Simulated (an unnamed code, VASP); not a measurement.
# LaCu2: VASP beside the unnamed code

Wanted: the spread between two codes on one cell, functional and k mesh.

Program: the unnamed code. Level of theory: plane waves, with VASP 6.6.1 beside it; relaxation of cell and atoms at r2SCAN. Results are calculated unless marked as measured.

### Step 1. The structure

It takes space group P6/mmm (No. 191, hexagonal). The conventional cell has a = 4.345 Å, b = 4.345 Å, c = 3.819 Å, α = 90.00°, β = 90.00°, γ = 120.00°. Nearest to La lie 12 Cu at 3.15 Å. Nearest to Cu lie 3 Cu at 2.51 Å and 6 La at 3.15 Å. Farther neighbours are not listed.

### Step 2. VASP: relaxation of cell and atoms, r2SCAN

The relaxed volume is the usual yardstick between codes: its relative difference is about their pressure difference at one cell divided by the bulk modulus.

Lines of VASP's logs that name or quote its potential files are left out.

INCAR reads:

```
SYSTEM = LaCu2
PREC = Accurate
ENCUT = 520
EDIFF = 1E-06
NELM = 100
ISMEAR = -1
SIGMA = 0.05
LREAL = .FALSE.
ALGO = Normal
METAGGA = R2SCAN
LASPH = .TRUE.
NBANDS = 22
LORBIT = 11
LWAVE = .FALSE.
LCHARG = .FALSE.
KPAR = 2
IBRION = 2
NSW = 60
ISIF = 3
EDIFFG = -0.01
```

POSCAR reads:

```
LaCu2
1.0
    4.3450000000      0.0000000000      0.0000000000
   -2.1725000000      3.7628803794      0.0000000000
    0.0000000000      0.0000000000      3.8190000000
La Cu
1 2
Direct
    0.0000000000      0.0000000000      0.0000000000
    0.3333333333      0.6666666667      0.5000000000
    0.6666666667      0.3333333333      0.5000000000
```

KPOINTS reads:

```
Automatic mesh
0
Gamma
6 6 6
0 0 0
```

PAW data sets: La and Cu (PBE family, release 64).

Launch:

```console
$ mpirun -np 2 vasp_std
```

Numbers of over 12 decimals in the logs are rounded to 6 here.

Log:

```text
[banner, memory and clock lines left out]
running    2 mpi-ranks, on    1 nodes
 distrk:  each k-point on    1 cores,    2 groups
 distr:  one band on    1 cores,    1 groups

 POSCAR found type information on POSCAR LaCu
 POSCAR found :  2 types and       3 ions
|                                                                             |
|               ----> ADVICE to this user running VASP <----                  |
|                                                                             |
|     You enforced a specific xc type in the INCAR file but a different       |
|     [... a line on the potential file left out ...]
|     I HOPE YOU KNOW WHAT YOU ARE DOING!                                     |
|                                                                             |

 LDA part: xc-table for (None), standard interpolation
 POSCAR, INCAR and KPOINTS ok, starting setup
 FFT: planning ... GRIDC
 FFT: planning ... GRID_SOFT
 FFT: planning ... GRID
 WAVECAR not read
 entering main loop
       N       E                     dE             d eps       ncg     rms          rms(c)
DAV:   1     0.230546479120E+03    0.23055E+03   -0.13285E+04  1232   0.245E+03
DAV:   2    -0.254514993960E+02   -0.25600E+03   -0.23917E+03  1528   0.353E+02
DAV:   3    -0.581360175026E+02   -0.32685E+02   -0.30755E+02  1822   0.172E+02
DAV:   4    -0.621362672948E+02   -0.40002E+01   -0.37066E+01  2344   0.480E+01
DAV:   5    -0.623209996834E+02   -0.18473E+00   -0.17941E+00  2050   0.115E+01    0.189E+01
DAV:   6    -0.591634808850E+02    0.31575E+01   -0.13914E+02  1532   0.251E+02    0.163E+01
DAV:   7    -0.526218967070E+02    0.65416E+01   -0.36439E+01  1602   0.996E+01    0.538E+00
DAV:   8    -0.525993376542E+02    0.22559E-01   -0.27605E+00  2016   0.183E+01    0.460E+00
DAV:   9    -0.520120342448E+02    0.58730E+00   -0.14955E+00  1900   0.220E+01    0.137E+00
DAV:  10    -0.521689033048E+02   -0.15687E+00   -0.22117E+00  2324   0.204E+01    0.291E+00
DAV:  11    -0.520156256170E+02    0.15328E+00   -0.10186E+00  2204   0.182E+01    0.363E-01
DAV:  12    -0.520251851023E+02   -0.95595E-02   -0.78803E-02  2144   0.454E+00    0.417E-01
DAV:  13    -0.520230636870E+02    0.21214E-02   -0.29011E-02  1890   0.329E+00    0.157E-01
DAV:  14    -0.520229659121E+02    0.97775E-04   -0.44886E-03  1894   0.129E+00    0.385E-02
DAV:  15    -0.520230225012E+02   -0.56589E-04   -0.50607E-04  2246   0.213E-01    0.236E-02
DAV:  16    -0.520230237320E+02   -0.12308E-05   -0.45077E-05  2188   0.676E-02    0.206E-02
DAV:  17    -0.520230152909E+02    0.84411E-05   -0.33349E-05  1624   0.115E-01    0.280E-03
DAV:  18    -0.520230165903E+02   -0.12994E-05   -0.35820E-06  1574   0.356E-02    0.407E-03
DAV:  19    -0.520230162507E+02    0.33956E-06   -0.22611E-06  1284   0.288E-02
   1 F= -.52023016E+02 E0= -.52015602E+02  d E =-.520230E+02
[...]
2 F= -.52025017E+02 E0= -.52017697E+02  d E =-.200089E-02
[...]
3 F= -.52025248E+02 E0= -.52017905E+02  d E =-.223181E-02
[...]
4 F= -.52025401E+02 E0= -.52018097E+02  d E =-.153280E-03
[...]
5 F= -.52025444E+02 E0= -.52018157E+02  d E =-.196039E-03
[...]
6 F= -.52025475E+02 E0= -.52018219E+02  d E =-.226453E-03
 curvature:  -1.93 expect dE=-0.962E-04 dE for cont linesearch -0.660E-05
 ZBRENT: bracketing found
 ZBRENT: interpolating
 opt :   2.0904  next Energy=   -52.025477 (dE=-0.229E-03)
 bond charge predicted
       N       E                     dE             d eps       ncg     rms          rms(c)
DAV:   1    -0.520254976174E+02   -0.23630E-04   -0.87029E-04  1970   0.501E-01    0.376E-02
DAV:   2    -0.520254820041E+02    0.15613E-04   -0.18750E-04  1580   0.285E-01    0.260E-02
DAV:   3    -0.520254749141E+02    0.70900E-05   -0.61057E-05  1608   0.185E-01    0.130E-02
DAV:   4    -0.520254736927E+02    0.12214E-05   -0.96700E-06  2056   0.467E-02    0.316E-03
DAV:   5    -0.520254735895E+02    0.10327E-06   -0.46392E-07   942   0.125E-02
   7 F= -.52025474E+02 E0= -.52018212E+02  d E =-.225533E-03
 curvature:  -0.67 expect dE=-0.150E-04 dE for cont linesearch -0.502E-07
 trial: gam= 0.19741 g(F)=  0.874E-44 g(S)=  0.225E-04 ort =-0.401E-05 (trialstep = 0.118E+01)
 search vector abs. value=  0.293E-04
 reached required accuracy - stopping structural energy minimisation
```

From OUTCAR (step 2):

```text
ion  position               nearest neighbor table
   1  0.000  0.000  0.000-   2 3.15   3 3.15   2 3.15   3 3.15   2 3.15   2 3.15   3 3.15   3 3.15
                             3 3.15   3 3.15   2 3.15   2 3.15
   2  0.333  0.667  0.500-   3 2.51   3 2.51   3 2.51   1 3.15   1 3.15   1 3.15   1 3.15   1 3.15
                             1 3.15
   3  0.667  0.333  0.500-   2 2.51   2 2.51   2 2.51   1 3.15   1 3.15   1 3.15   1 3.15   1 3.15
                             1 3.15

  LATTYP: Found a hexagonal cell.
 ALAT       =     4.3450000000
 C/A-ratio  =     0.8789413119

 Subroutine GETGRP returns: Found 24 space group operations
 (whereof 24 operations were pure point group operations)

The static configuration has the point symmetry D_6h.

 Found     28 irreducible k-points:

   k-points           NKPTS =     28   k-points in BZ     NKDIM =     28   number of bands    NBANDS=     22

   dimension x,y,z NGX =    32 NGY =   32 NGZ =   28
   dimension x,y,z NGXF=    64 NGYF=   64 NGZF=   56

   ENCUT  =  520.0 eV  38.22 Ry    6.18 a.u.   8.08  8.08  7.10*2*pi/ulx,y,z

   NELECT =      33.0000    total number of electrons

 k-points in reciprocal lattice and weights: Automatic mesh
   0.00000000  0.00000000  0.00000000       0.005
   0.16666667  0.00000000  0.00000000       0.028
   0.33333333  0.00000000  0.00000000       0.028
   0.50000000  0.00000000  0.00000000       0.014
   0.16666667  0.16666667  0.00000000       0.028
   0.33333333  0.16666667  0.00000000       0.056
   0.33333333  0.33333333  0.00000000       0.009
   0.00000000  0.00000000  0.16666667       0.009
   0.16666667  0.00000000  0.16666667       0.056
[...]
0.33333333  0.16666667  0.50000000       0.056
   0.33333333  0.33333333  0.50000000       0.009

 average (electrostatic) potential at core
       1-102.3660       2 -69.3050       3 -69.3050

 E-fermi :   7.5541

 k-point     1 :       0.0000    0.0000    0.0000
  band No.  band energies     occupation
    ...
     11       4.4081      2.00000
     12       4.4084      2.00000
     13       4.6572      2.00000
     14       4.8004      2.00000
     15       4.8004      2.00000
     16       7.8918      0.00233
     17       7.8919      0.00233
     18       8.3130      0.00000
     19       9.5451      0.00000
     20       9.6551      0.00000
    ...

 k-point     2 :       0.1667    0.0000    0.0000
  band No.  band energies     occupation
    ...
     12       4.5686      2.00000
     13       4.6860      2.00000
     14       4.8428      2.00000
     15       4.8631      2.00000
     16       7.2650      1.99385
     17       8.1359      0.00002
     18       8.4051      0.00000
     19       9.5133      0.00000
     20       9.8249      0.00000
     21       9.9418      0.00000
    ...

 k-point     3 :       0.3333    0.0000    0.0000
  band No.  band energies     occupation
    ...
     12       4.5770      2.00000
     13       4.7796      2.00000
     14       4.9606      2.00000
     15       4.9985      2.00000
     16       6.3478      2.00000
     17       8.4534      0.00000
     18       8.6514      0.00000
     19       9.2590      0.00000
     20       9.8094      0.00000
     21       9.9254      0.00000
    ...

  Total       -0.0237900     -0.0237900     -0.0163580      0.0000000     -0.0000000      0.0000000
  in kB       -0.6167607     -0.6167607     -0.4240838      0.0000000     -0.0000000      0.0000000
  external PRESSURE =      -0.5525350 kB  Pullay stress =       0.0000000 kB

  energy-cutoff  :      520.00
  volume of cell :       61.80
      direct lattice vectors                 reciprocal lattice vectors
     4.318258346  0.000000000 -0.000000000     0.231574843  0.133699798  0.000000000
    -2.159129173  3.739721428 -0.000000000    -0.000000000  0.267399596 -0.000000000
    -0.000000000  0.000000000  3.826836851     0.000000000  0.000000000  0.261312420

 POSITION                                       TOTAL-FORCE (eV/Angst)
 -----------------------------------------------------------------------------------
      0.00000      0.00000     -0.00000         0.000000     -0.000000      0.000000
     -0.00000      2.49315      1.91342         0.000000      0.000000      0.000000
      2.15913      1.24657      1.91342        -0.000000      0.000000     -0.000000
 -----------------------------------------------------------------------------------
    total drift:                               -0.000000     -0.000000     -0.000000

  FREE ENERGIE OF THE ION-ELECTRON SYSTEM (eV)
  ---------------------------------------------------
  free  energy   TOTEN  =       -52.0254735895 eV

  energy  without entropy=      -52.0109502170  energy(sigma->0) =      -52.01821190

 reached required accuracy - stopping structural energy minimisation

 total charge
# of ion       s       p       d       f       tot
--------------------------------------------------
    1        2.019   5.644   0.715   0.112   8.491
    2        0.569   0.311   9.156   0.000  10.036
    3        0.569   0.311   9.156   0.000  10.036
--------------------------------------------------
tot          3.158   6.266  19.027   0.112  28.563

[... 3 further parts left out ...]
```

The run keeps the 24 symmetry operations of its start, so it cannot find a distortion of lower symmetry.

### Step 3. The unnamed code: relaxation of cell and atoms, r2SCAN

The unnamed code runs on its default PAW (the set named soft_2) files.

The same cell, functional, mesh and smearing now go to the unnamed code, which takes its cutoff from its data sets.

input.yaml reads:

```yaml
crystal:
  lattice:
    - [4.345, 0.0, 0.0]
    - [-2.1725, 3.7628803794, 0.0]
    - [0.0, 0.0, 3.819]
  atoms:
    - { symbol: La, position: [0.0, 0.0, 0.0] }
    - { symbol: Cu, position: [0.3333333333, 0.6666666667, 0.5] }
    - { symbol: Cu, position: [0.6666666667, 0.3333333333, 0.5] }
hamiltonian:
  xc: r2scan
  pseudopotentials: { kind: paw }
kpoints:
  mp_grid: { grid: [6, 6, 6] }
scf:
  occupations: { method: fermi_dirac, width: 0.05 }
relax:
  f_tol: 0.01
  max_steps: 60
  cell: { stress_tol: 0.05 }
output:
  forces: true
  stress: true
```

Launch:

```console
$ dft run input.yaml --threads 4 --pin off --max-ram 9216MiB --backend cpu --events-out ev --progress --plain --runs-dir out
```

Log:

```text
Engine: dft, aarch64-unknown-linux-gnu
Pseudopotentials: kind: paw
Pseudopotential: La, paw, valence charge 11, recommended cutoff 500 eV (meta_gga), La.paw
Pseudopotential: Cu, paw, valence charge 19, recommended cutoff 500 eV (meta_gga), Cu.paw
Functional definition: r2SCAN
  parameter k0 = 0.174
  parameter k1 = 0.065
  parameter a1 = 4.9479
  exchange = r2scan_x(k0 = k0, k1 = k1, a1 = a1)
  correlation = r2scan_c
Crystal: 3 atoms, lattice volume = 62.440 Å³
Basis set: ecut = 500 eV, 1591 PW (Γ), exchange–correlation on 128×128×120 points (64 copies of the dense FFT grid, shifted against one another)
Bands: 30, of which v1, the nominal top of the filled ones, is band 25 counted from 1 (24 counted from 0)
Symmetry: 24 space group operations
Space group: P6/mmm (ITA 191), of the structure as read, at distance tolerance 4.0e-5 Å
k-points: 28 of 216
Non-local potential: La, projectors of the file, l = 0: 3, l = 1: 2, l = 2: 2, l = 3: 3
Non-local potential: Cu, projectors of the file, l = 0: 3, l = 1: 2, l = 2: 3, l = 3: 1
PAW form: soft (Blöchl's): semilocal exchange-correlation on the pseudo side does not see the compensation charge
PAW frozen core: La, regenerated for the run's functional (the file was generated under x = pbe(κ = 0.804, μ = 0.219515), c = pbe(β = 0.066725))
PAW frozen core: Cu, regenerated for the run's functional (the file was generated under x = pbe(κ = 0.804, μ = 0.219515), c = pbe(β = 0.066725))
PAW one-centre angular grid: La, 974 points (default); XC on 160 Gauss nodes
PAW one-centre angular grid: Cu, 590 points (default); XC on 160 Gauss nodes
Initial density: superposition of atomic densities (neutral atoms: chi_scale 0, normalization atom), corrected by the library's trained network
Initial wavefunctions: pseudopotential atomic-orbital guess
Functional: x = r2scan, c = r2scan; τ floored in thin density (d = 2e-4 eV/Å³)
SCF iter   1: F=—  HF=-19527.780150 eV  |F-HF|=—  |Δ(HF+E_count)|=         —  Δρ=3.32e-2  dr2=5.49e-1  dr2_τ=6.61e-3  ethr=1.77e-3  ⟨swp⟩=4.9  Hψ=2909  notcnv=0
preconditioner: auto → Resta (q_TF=auto, 2.620 Å⁻¹)  ε∞=11.9  [insulator: Δε(μ)=0.244 eV  Ē_g=7.920 eV  σ=0.050 eV  W_gap=0.78  n_scr=20 (ndim 8)  ℏωp=26.2 eV  f_vac=0.000  D(μ)=1.59/eV (n_scr^D=8)  ε∞_Penn≈11.9]
SCF iter   2: F=—  HF=-19527.830206 eV  |F-HF|=—  |Δ(HF+E_count)|=   5.01e-2  Δρ=2.68e-2  dr2=2.28e-1  dr2_τ=3.89e-3  ethr=1.12e-3  ⟨swp⟩=3.0  Hψ=1652  notcnv=0  defer=6
SCF iter   3: F=—  HF=-19527.766609 eV  |F-HF|=—  |Δ(HF+E_count)|=   6.36e-2  Δρ=7.50e-3  dr2=5.00e-2  dr2_τ=2.15e-4  ethr=4.64e-4  ⟨swp⟩=2.2  Hψ=1337  notcnv=0  defer=6
SCF iter   4: F=—  HF=-19527.756641 eV  |F-HF|=—  |Δ(HF+E_count)|=   9.97e-3  Δρ=2.19e-3  dr2=1.43e-3  dr2_τ=7.73e-5  ethr=1.02e-4  ⟨swp⟩=3.2  Hψ=1595  notcnv=0  defer=5
SCF iter   5: F=—  HF=-19527.757577 eV  |F-HF|=—  |Δ(HF+E_count)|=   9.36e-4  Δρ=8.11e-4  dr2=5.92e-4  dr2_τ=2.77e-6  ethr=2.93e-6  ⟨swp⟩=2.0  Hψ=1322  notcnv=0  defer=5
SCF iter   6: F=—  HF=-19527.757676 eV  |F-HF|=—  |Δ(HF+E_count)|=   9.90e-5  Δρ=6.28e-4  dr2=3.68e-4  dr2_τ=8.05e-7  ethr=1.21e-6  ⟨swp⟩=2.0  Hψ=1253  notcnv=0  defer=5
SCF iter   7: F=—  HF=-19527.757648 eV  |F-HF|=—  |Δ(HF+E_count)|=   2.80e-5  Δρ=2.93e-4  dr2=9.03e-5  dr2_τ=5.57e-7  ethr=7.50e-7  ⟨swp⟩=1.2  Hψ=842  notcnv=0  defer=5
SCF iter   8: F=—  HF=-19527.757632 eV  |F-HF|=—  |Δ(HF+E_count)|=   1.59e-5  Δρ=2.68e-5  dr2=9.02e-7  dr2_τ=8.94e-9  ethr=1.84e-7  ⟨swp⟩=2.0  Hψ=1145  notcnv=0  defer=5
SCF iter   9: F=—  HF=-19527.757632 eV  |F-HF|=—  |Δ(HF+E_count)|=   3.51e-7  Δρ=1.46e-5  dr2=2.03e-7  dr2_τ=1.28e-9  ethr=1.84e-9  ⟨swp⟩=2.0  Hψ=1260  notcnv=0  defer=5
SCF iter  10: F=-19527.757632 eV  HF=-19527.757632 eV  |F-HF|=1.33e-9  |Δ(HF+E_count)|=   2.84e-8  Δρ=1.61e-6  dr2=1.63e-9  dr2_τ=1.44e-11  ethr=2.04e-10  ⟨swp⟩=4.0  Hψ=2839  notcnv=0
SCF 1 converged in 10 iterations: F = -19527.757632 eV  dr2 = 1.63e-9
  greatest PAW one-centre occupation: 1.000 electrons in one spin orbital (limit 2), on the Cu atom at site 2 (counted from 0), in its partial waves of l = 0
relax step   1: F+E_penalty+E_count = -19527.75763206 eV  Δ(F+E_penalty+E_count) = +0.000e0 eV  max|allowed force component| = 3.855e-17 eV/Å  Δτ_max = 0.0000 Å  P = -0.902 GPa  Ω = 62.440 Å³  (10 SCF iters, dr2 threshold 1.00e-7 eV, accepted)
[...]
relax step   2: F+E_penalty+E_count = -19527.76101968 eV  Δ(F+E_penalty+E_count) = -3.388e-3 eV  max|allowed force component| = 5.281e-17 eV/Å  Δτ_max = 0.0000 Å  P = -0.002 GPa  Ω = 61.720 Å³  energy of the carried Pulay correction = +2.634e-4 eV  (7 SCF iters, dr2 threshold 3.00e-7 eV, accepted)
[...]
relax step   3: F+E_penalty+E_count = -19527.76140858 eV  Δ(F+E_penalty+E_count) = -3.889e-4 eV  max|allowed force component| = 4.009e-17 eV/Å  Δτ_max = 0.0000 Å  P = +0.010 GPa  Ω = 61.768 Å³  energy of the carried Pulay correction = +2.435e-4 eV  (5 SCF iters, dr2 threshold 2.35e-7 eV, accepted)
[...]
relax step   4: F+E_penalty+E_count = -19527.76115562 eV  Δ(F+E_penalty+E_count) = +2.530e-4 eV  max|allowed force component| = 4.433e-17 eV/Å  Δτ_max = 0.0000 Å  P = +0.007 GPa  Ω = 61.768 Å³  stress off target by 1.88e-2 GPa  SCF on the basis re-selected at this cell (its energy is not comparable with the rows above)  (8 SCF iters)
basis re-selected at this cell: Δ(F+E_penalty+E_count) = +2.530e-4 eV, ΔP = -0.004 GPa vs the last step (what re-selecting the basis moved, of the pressure what is left beyond the Pulay correction that the steps carried, after the strain that the cell walked since its last selection, with what the two solves' SCF thresholds leave and, on support functions, any second-order correction that the steps lacked; it is no m [...]
SCF converged after 8 iterations
Free energy (F): -19527.761156 eV
Harris-Foulkes:  -19527.761156 eV  (|F-HF|=3.64e-12)
Internal energy: -19527.746597 eV  (E = F + TS)
E sigma→0 (E₀):  -19527.753876 eV
Entropy (-TS):   -0.014559 eV (-4.853 meV/atom)
Fermi energy:    12.964219 eV
--- Per-component energies (eV) ---
  E_band       = -944.987409
  E_kinetic    = 792.000613
  E_local      = -10986.987709  (includes V_loc(G=0)·N_el)
  E_nonlocal   = 879.051417
  E_hartree    = 4896.153578
  E_xc         = -299.017361
  E_vxc        = -409.500261  (∫ρ·V_xc dr)
  E_paw        = -8790.234869  (= ΣΔE_a)
  E_vpaw       = -1038.590437  (= ΣTr[D̂ρ^β])
  E_aug_tail   = 0.000301  (compensation charges beyond the density's cutoff)
  E_vtau       = 26.731688  (kinetic-family band-sum trace: ∫τ·v_τ [+ j·A + Jᵃ·Aᵃ] dr)
  E_ewald      = -6018.178864
  E_core_change = -0.533704  (= ΣΔE_core)
  E_smearing   = -0.014559  (= −TS)
  E_closure    = 0.000000  (closes the sum)
  Σ components = -19527.761156   (vs F -19527.761156, Δ=0.00e0)
--- Forces (eV/Å), atoms counted from 1 ---
  atom   1  La    -0.00000000    -0.00000000     0.00000000
  atom   2  Cu    -0.00000000     0.00000000     0.00000000
  atom   3  Cu     0.00000000    -0.00000000    -0.00000000
  max |Σ_I F_I| component: 5.78e-18 eV/Å
--- Stress (GPa, compression-positive) ---
        0.000411      -0.000000      -0.000000
        0.000000       0.000411       0.000000
       -0.000000       0.000000       0.018818
  P = ⅓ Tr σ = 0.0065 GPa (0.065 kbar)
--- Relaxed structure (3 steps of the walk, 3 accepted, 1 SCFs on fresh bases) ---
  F+E_penalty+E_count = -19527.76115562 eV   max|allowed force component| = 4.433e-17 eV/Å   (the final SCF, on the basis selected at the relaxed cell)
  cell:  # Å, volume = 61.7678 Å³
    - [4.311699, 0, 0.0]
    - [-2.155849, 3.734041, 0.0]
    - [0.0, 0.0, 3.836497]
  atoms:
    - { symbol: La, position: [0, 0, 0.0] }
    - { symbol: Cu, position: [0.333333, 0.666667, 0.5] }
    - { symbol: Cu, position: [0.666667, 0.333333, 0.5] }
```

It took 8.6 s on 4 threads of Arm Neoverse V1, shared host; peak memory 0.5 GiB; 31 s of CPU time.

### Step 4. Side by side

Known differences besides the PAW data sets themselves: VASP keeps PBE cores, the unnamed code makes them for the functional; both relaxations stop at a tolerance, which leaves soft axes loose, and VASP keeps its plane-wave basis; the data sets hold 49 valence electrons in the unnamed code (default PAW (the set named soft_2) files) and 33 in VASP; the cutoff is 500 eV in the unnamed code and 520 eV in VASP; the unnamed code adds a Pulay correction to the stress that steers its cell, VASP none. Total energies have different zeros and are not compared.

Both answers:

```tsv
quantity	unnamed code	VASP	difference
volume (Å³)	61.77	61.80	-0.05 %
edge a after relaxation, in the typed setting (Å)	4.312	4.318	-0.15 %
edge c after relaxation, in the typed setting (Å)	3.837	3.827	+0.25 %
```

The walks stopped with 0.01 GPa left in the unnamed code and -0.06 GPa in VASP; each walk ends within a tolerance, so the volume difference is uncertain by about these residues over the bulk modulus, most in soft cells.

### Step 5. Outcome

| Item | Value |
| --- | --- |
| difference in edge c after relaxation, in the typed setting (relaxation of cell and atoms, r2SCAN) | 0.25 % |

The difference in edge c after relaxation, in the typed setting is 0.25 % (relaxation of cell and atoms, r2SCAN), within the 1.2 % picked in this series as the mark of a large difference, as far as the stopping tolerances let one tell. How closely two codes agree says nothing of how well the functional describes the real material.

[Lines on the potential files, build, host, timing and source positions are cut from VASP's logs without a mark.]

[Logs are printed without paths, hosts, clocks, repeated set-up lines and the standing remarks that a program may print on its own settings, such as how far it seeks lower states.]

[Hosts, paths, dates, database ids (printed as entryN), source tags and the programs' standing remarks are cut or masked in the printed files.]
